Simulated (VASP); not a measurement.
# YHg (P4mm) in VASP: further runs

Runs on YHg. Level: PBEsol. Tasks: single point.

All numbers are computed with VASP 6.6.1; they aren't measurements. Logs are shortened: lines on timing, memory, paths and dates and some standing lists are left out, and cuts for length are marked.

## Step 1: The cell of the first run

Symmetry: P4mm, No. 99, tetragonal system. Conventional cell: a = 3.682 Å, b = 3.682 Å, c = 3.682 Å, α = 90.00°, β = 90.00°, γ = 90.00°. Y (site symmetry 4mm) has 8 Hg at 3.17 to 3.20 Å and 6 Y at 3.68 Å within 4.2 Å. Within 4.2 Å of Hg (site symmetry 4mm) lie 8 Y at 3.17 to 3.20 Å and 6 Hg at 3.68 Å.

## Step 2: Single point, PBEsol

The input, INCAR:

```
PREC     = Accurate       # precision mode
ENCUT    = 520            # plane-wave cutoff, eV
EDIFF    = 1E-7           # SCF threshold, eV
ISMEAR   = 0              # smearing method
SIGMA    = 0.15           # smearing width, eV
LREAL    = F              # projectors in reciprocal space
LASPH    = T              # aspherical terms in the spheres
NELM     = 100            # most SCF steps
ALGO     = Fast           # electronic algorithm
ISIF     = 2              # what is computed and relaxed
LWAVE    = F              # write WAVECAR
LCHARG   = F              # write CHGCAR
GGA      = PS             # functional
NBANDS   = 18             # bands
```

The input, KPOINTS:

```
Automatic mesh
0
Gamma
  14 14 14
```

The input, POSCAR:

```
YHg
1.0
    3.6820000000      0.0000000000      0.0000000000
    0.0000000000      3.6820000000      0.0000000000
    0.0000000000      0.0000000000      3.6820000000
Y Hg
1 1
Direct
    0.5000000000      0.5000000000      0.5000000000
   -0.0067897882      0.0000000000      0.0000000000
```

Potentials or basis: VASP PAW PBE potentials, release 64 (Y_sv, Hg).

Run with:

```
cat potpaw_PBE.64/Y_sv/POTCAR potpaw_PBE.64/Hg/POTCAR > POTCAR
mpirun -np 1 vasp_std > vasp.out
```

OUTCAR:

```text
PREC = Accurate
   ENCUT = 520
   EDIFF = 1E-7
   ISMEAR = 0
   LREAL = F
   LASPH = T
   NELM = 100
   ISIF = 2
   GGA = PS

 ion  position               nearest neighbor table
   1  0.500  0.500  0.500-   2 3.17   2 3.17   2 3.17   2 3.17   2 3.20   2 3.20   2 3.20   2 3.20

   2  0.993  0.000  0.000-   1 3.17   1 3.17   1 3.17   1 3.17   1 3.20   1 3.20   1 3.20   1 3.20

  LATTYP: Found a simple cubic cell.
 ALAT       =     3.6820000000

  Lattice vectors:

 A1 = (   3.6820000000,   0.0000000000,   0.0000000000)
 A2 = (   0.0000000000,   3.6820000000,   0.0000000000)
 A3 = (   0.0000000000,   0.0000000000,   3.6820000000)

Analysis of symmetry for initial positions (statically):
=====================================================================
 Subroutine PRICEL returns:
 Original cell was already a primitive cell.

 Routine SETGRP: Setting up the symmetry group for a
 simple cubic supercell.

 Subroutine GETGRP returns: Found  8 space group operations
 (whereof  8 operations were pure point group operations)
 out of a pool of 48 trial point group operations.

The static configuration has the point symmetry C_4v.

Analysis of symmetry for dynamics (positions and initial velocities):
=====================================================================
 Subroutine PRICEL returns:
 Original cell was already a primitive cell.

 Routine SETGRP: Setting up the symmetry group for a
 simple cubic supercell.

 Subroutine GETGRP returns: Found  8 space group operations
 (whereof  8 operations were pure point group operations)
 out of a pool of 48 trial point group operations.

The dynamic configuration has the point symmetry C_4v.

 Subroutine INISYM returns: Found  8 space group operations
 (whereof  8 operations are pure point group operations),
 and found     1 'primitive' translations

----------------------------------------------------------------------------------------

                                     Primitive cell

  volume of cell :      49.9173

  direct lattice vectors                    reciprocal lattice vectors
     3.682000000  0.000000000  0.000000000     0.271591526  0.000000000  0.000000000
     0.000000000  3.682000000  0.000000000     0.000000000  0.271591526  0.000000000
     0.000000000  0.000000000  3.682000000     0.000000000  0.000000000  0.271591526

  length of vectors
     3.682000000  3.682000000  3.682000000     0.271591526  0.271591526  0.271591526

  position of ions in fractional coordinates (direct lattice)
     0.500000000  0.500000000  0.500000000
     0.993210212  0.000000000  0.000000000

  ion indices of the primitive-cell ions
   primitive index   ion index
                 1           1
                 2           2

----------------------------------------------------------------------------------------

 KPOINTS: Automatic mesh

Automatic generation of k-mesh.
 Grid dimensions read from file:
 generate k-points for:   14   14   14

 Generating k-lattice:

  Cartesian coordinates                     Fractional coordinates (reciprocal lattice)
     0.019399395  0.000000000  0.000000000     0.071428571  0.000000000  0.000000000
     0.000000000  0.019399395  0.000000000     0.000000000  0.071428571  0.000000000
     0.000000000  0.000000000  0.019399395     0.000000000  0.000000000  0.071428571

  Length of vectors
     0.019399395  0.019399395  0.019399395

  Shift w.r.t. Gamma in fractional coordinates (k-lattice)
     0.000000000  0.000000000  0.000000000

 Subroutine IBZKPT returns following result:
 ===========================================

 Found    288 irreducible k-points:

 Following reciprocal coordinates:
            Coordinates               Weight
  0.000000  0.000000  0.000000      1.000000
  0.071429  0.000000  0.000000      2.000000
  0.000000  0.071429  0.000000      4.000000
  0.142857  0.000000  0.000000      2.000000
  0.000000  0.142857  0.000000      4.000000
  0.214286  0.000000  0.000000      2.000000
[... 16 lines left out ...]
  0.071429  0.000000  0.214286      8.000000
  0.285714  0.071429  0.000000      8.000000
 [... further k-points ...]
   k-points           NKPTS =    288   k-points in BZ     NKDIM =    288   number of bands    NBANDS=     18
   number of dos      NEDOS =    301   number of ions     NIONS =      2
   total plane-waves  NPLWV =  21952
   dimension x,y,z NGX =    28 NGY =   28 NGZ =   28
   dimension x,y,z NGXF=    56 NGYF=   56 NGZF=   56
   ions per type =               1   1
   NGX,Y,Z   is equivalent  to a cutoff of  12.64, 12.64, 12.64 a.u.
   NGXF,Y,Z  is equivalent  to a cutoff of  25.28, 25.28, 25.28 a.u.
 SYSTEM =  unknown system
   PREC   = accura    normal or accurate (medium, high low for compatibility)
   ISTART =      0    job   : 0-new  1-cont  2-samecut
   ICHARG =      2    charge: 1-file 2-atom 10-const
   ISPIN  =      1    spin polarized calculation?
   LNONCOLLINEAR =      F non collinear calculations
   LSORBIT =      F    spin-orbit coupling
   LASPH  =      T    aspherical Exc in radial PAW
   ENCUT  =  520.0 eV  38.22 Ry    6.18 a.u.   6.85  6.85  6.85*2*pi/ulx,y,z
   NELM   =    100;   NELMIN=  2; NELMDL= -5     # of ELM steps
   EDIFF  = 0.1E-06   stopping-criterion for ELM
   LREAL  =      F    real-space projection
   EDIFFG = 0.1E-05   stopping-criterion for IOM
   NSW    =      0    number of steps for IOM
   IBRION =     -1    ionic relax: 0-MD 1-quasi-New 2-CG
   NFREE  =      0    steps in history (QN), initial steepest desc. (CG)
   ISIF   =      2    stress and relaxation
   ISYM   =      2    0-nonsym 1-usesym 2-fastsym
   POTIM  = 0.5000    time-step for ionic-motion
   TEBEG  =    0.0;   TEEND  =   0.0 temperature during run
   PSTRESS=    0.0 pullay stress
   NELECT =      23.0000    total number of electrons
   NUPDOWN=      -1.0000    fix difference up-down
   EMIN   =  10.00;   EMAX   =-10.00  energy-range for DOS
   EFERMI =   0.00;   METHOD = LEGACY
   ISMEAR =     0;   SIGMA  =   0.15  broadening in eV -4-tet -1-fermi 0-gaus
   EFERMI_NEDOS =   21; number of points for ismear=-14 and -15
   IALGO  =     68    algorithm
   IMIX   =      4    mixing-type and parameters
     AMIX     =   0.40;   BMIX     =  1.00
     AMIX_MAG =   1.60;   BMIX_MAG =  1.00
  volume/ion in A,a.u.               =      24.96       168.43
  Fermi-wavevector in a.u.,A,eV,Ry     =   1.264446  2.389457 21.753321  1.598824
  Thomas-Fermi vector in A             =   2.397751
   LORBIT       =      0    0 simple, 1 ext, 2 COOP (PROOUT), +10 PAW based schemes
   GGA     = PS    functional components
   LHFCALC =     F    Hartree Fock is set to
   AEXX    =    0.0000 exact exchange contribution
   IVDW    =     0    specifies the selected vdW correction
   LEPSILON=     F    determine dielectric tensor
   LRPA    =     F    only Hartree local field effects (RPA)
 non-spin polarized calculation
 RMM-DIIS sequential band-by-band and
 Gauss-broadening in eV      SIGMA  =   0.15
  energy-cutoff  :      520.00
  volume of cell :       49.92
 maximum number of plane-waves:      1376
 NGX is ok and might be reduce to    28
   NGX = 13   NGY = 13   NGZ = 13

 number of electron      23.0000000 magnetization

 Free energy of the ion-electron system (eV)
  ---------------------------------------------------
  ext. energy  EPLUGINS =         0.00000000
  ---------------------------------------------------
  free energy    TOTEN  =        -8.62242523 eV

  energy without entropy =       -8.59974452  energy(sigma->0) =       -8.61108487

 E-fermi :   3.8871     XC(G=0): -10.7519

 val. band max:        3.8664324275   @ k =   0.2857   0.2143   0.2143
 cond. band min:       3.8976759519   @ k =   0.2143   0.2143   0.2143
 fundamental gap:      0.0312435243
 Fermi energy:         3.8870780080

 k-point     1 :       0.0000    0.0000    0.0000
  band No.  band energies     occupation
      1     -39.2061      2.00000
      2     -19.1051      2.00000
      3     -19.1051      2.00000
      4     -19.1050      2.00000
      5      -4.1288      2.00000
      6      -3.8635      2.00000
[... 10 lines left out ...]
     17       8.3370      0.00000
     18       8.3395      0.00000

 k-point     2 :       0.0714    0.0000    0.0000
  band No.  band energies     occupation
      1     -39.2052      2.00000
      2     -19.1184      2.00000
      3     -19.1043      2.00000
      4     -19.1043      2.00000
      5      -4.0564      2.00000
      6      -3.8559      2.00000
[... 10 lines left out ...]
     17       8.9061      0.00000
     18       8.9061      0.00000

 k-point     3 :       0.0000    0.0714    0.0000
  band No.  band energies     occupation
      1     -39.2052      2.00000
      2     -19.1186      2.00000
      3     -19.1043      2.00000
      4     -19.1041      2.00000
      5      -4.0564      2.00000
      6      -3.8554      2.00000
[... 10 lines left out ...]
     17       8.9067      0.00000
     18       8.9082      0.00000

 k-point     4 :       0.1429    0.0000    0.0000
  band No.  band energies     occupation
      1     -39.2029      2.00000
      2     -19.1560      2.00000
      3     -19.1018      2.00000
      4     -19.1018      2.00000
      5      -3.8773      2.00000
      6      -3.8343      2.00000
[... 375 lines left out ...]
      4     -19.0970      2.00000
      5      -3.7876      2.00000
      6      -3.7131      2.00000
[... 10 lines left out ...]
     17      10.2063      0.00000
     18      10.8261      0.00000

 k-point    23 :       0.0714    0.0000    0.2143
  band No.  band energies     occupation
      1     -39.1988      2.00000
      2     -19.2086      2.00000
      3     -19.1108      2.00000
      4     -19.0972      2.00000
      5      -3.7878      2.00000
      6      -3.7129      2.00000
[... 10 lines left out ...]
     17      10.2056      0.00000
     18      10.8267      0.00000

 k-point    24 :       0.2857    0.0714    0.0000
  band No.  band energies     occupation
      1     -39.1951      2.00000
      2     -19.2668      2.00000
      3     -19.1068      2.00000
      4     -19.0932      2.00000
      5      -3.7526      2.00000
      6      -3.6201      2.00000
[... 10 lines left out ...]
     17      11.0420      0.00000
     18      11.7496      0.00000

 [... further k-points ...]

------------------------ aborting loop because EDIFF is reached ----------------------------------------

  FORCE on cell =-STRESS in cart. coord.  units (eV):
  Direction    XX          YY          ZZ          XY          YZ          ZX
  --------------------------------------------------------------------------------------
  -------------------------------------------------------------------------------------
  Total       -0.3058370     -0.3037110     -0.3037110      0.0000000     -0.0000000      0.0000000
  in kB       -9.8163322     -9.7480965     -9.7480965      0.0000000     -0.0000000      0.0000000
  external PRESSURE =      -9.7708417 kB  Pullay stress =       0.0000000 kB

 VOLUME and BASIS-vectors are now :
 -----------------------------------------------------------------------------
  energy-cutoff  :      520.00
  volume of cell :       49.92
      direct lattice vectors                 reciprocal lattice vectors
     3.682000000  0.000000000  0.000000000     0.271591526  0.000000000  0.000000000
     0.000000000  3.682000000  0.000000000     0.000000000  0.271591526  0.000000000
     0.000000000  0.000000000  3.682000000     0.000000000  0.000000000  0.271591526

 POSITION                                       TOTAL-FORCE (eV/Angst)
 -----------------------------------------------------------------------------------
      1.84100      1.84100      1.84100        -0.054019      0.000000     -0.000000
      3.65700      0.00000      0.00000         0.054019      0.000000      0.000000
 -----------------------------------------------------------------------------------
    total drift:                                0.000078      0.000000     -0.000000

  FREE ENERGIE OF THE ION-ELECTRON SYSTEM (eV)
  ---------------------------------------------------
  free  energy   TOTEN  =        -8.6224252257 eV

  energy  without entropy=       -8.5997445167  energy(sigma->0) =       -8.61108487
```

Run time: 6.5 min. Hardware: 1 thread of Oxide Virtual Turin-like, shared host; peak memory 0.38 GiB.

What came out:

- Free energy: -8.6224 eV
- Pressure: -1.0 GPa
- Largest force: 0.054 eV/Å

Forces on the atoms (eV/Å):
```
Y   -0.054  0.000  0.000
Hg   0.054  0.000  0.000
```

Caveat: the cell differs from its parent crystal (all Hg atoms moved +0.025 Å, as atom 2 towards its neighbour atom 2 (Hg) at 3.682 Å); the PAW data sets were made with another functional, which shifts forces and pressure a little; spin-orbit coupling is left out, which moves the levels of the heavy elements.

## Step 3: Single point, PBEsol

The input, INCAR:

```
SYSTEM = YHg
ALGO     = Fast           ! electronic algorithm
EDIFF    = 1E-7           ! SCF threshold, eV
ENCUT    = 520            ! plane-wave cutoff, eV
GGA      = PS             ! functional
ISIF     = 2              ! what is computed and relaxed
ISMEAR   = 0              ! smearing method
LASPH    = .TRUE.         ! aspherical terms in the spheres
LCHARG   = .FALSE.        ! write CHGCAR
LREAL    = .FALSE.        ! projectors in reciprocal space
LWAVE    = .FALSE.        ! write WAVECAR
NBANDS   = 18             ! bands
NELM     = 100            ! most SCF steps
PREC     = Accurate       ! precision mode
SIGMA    = 0.15           ! smearing width, eV
```

The input, KPOINTS:

```
k-points
0
G
  14 14 14
  0 0 0
```

Edit POSCAR of step 2 so:

```diff
@@ -9,2 +9,2 @@
     0.5000000000      0.5000000000      0.5000000000
-   -0.0067897882      0.0000000000      0.0000000000
+   -0.0237642586      0.0000000000      0.0000000000
```

Potentials or basis: VASP PAW PBE potentials, release 64 (Y_sv, Hg).

Run with:

```
cat potpaw_PBE.64/Y_sv/POTCAR potpaw_PBE.64/Hg/POTCAR > POTCAR
mpirun -np 1 vasp_std > vasp.out
```

It took 5.6 min on 1 thread of Oxide Virtual Turin-like, shared host; peak memory 0.38 GiB.

The run converged. Its results:

```yaml
Free_energy: -8.6148 eV
Pressure: -0.9 GPa
Largest_force: 0.189 eV/Å
```

Forces on the atoms (eV/Å):
```
Y   -0.189  0.000  0.000
Hg   0.189  0.000  0.000
```

Levels at points of the mesh, in eV from the Fermi level:
```
           k point  band 7  band 8  band 9  band 10  band 11  band 12  band 13  band 14  band 15  band 16
(0.00, 0.00, 0.00)   -7.75   -7.18   -7.17    -7.17     0.23     0.26     3.80     3.80     3.82     4.47
(0.50, 0.00, 0.00)   -7.28   -7.28   -7.11    -5.01    -3.65     0.02     1.05     1.05     3.58     4.81
(0.00, 0.50, 0.00)   -7.29   -7.28   -7.11    -5.00    -3.66     0.02     1.04     1.06     3.59     4.80
(0.50, 0.50, 0.00)   -7.43   -7.43   -6.76    -4.54    -0.56    -0.56     0.53     2.86     2.88     4.77
(0.00, 0.50, 0.50)   -7.43   -7.43   -6.76    -4.56    -0.55    -0.55     0.51     2.86     2.86     4.77
(0.50, 0.50, 0.50)   -7.49   -6.75   -6.75    -2.19    -2.00    -2.00    -1.74     4.90     4.90     5.37
```

Caveat: the cell differs from its parent crystal (all Hg atoms moved +0.087 Å, as atom 2 towards its neighbour atom 2 (Hg) at 3.682 Å); the PAW data sets were made with another functional, which shifts forces and pressure a little; spin-orbit coupling is left out, which moves the levels of the heavy elements.

(Part 1 of 2 ends here.)
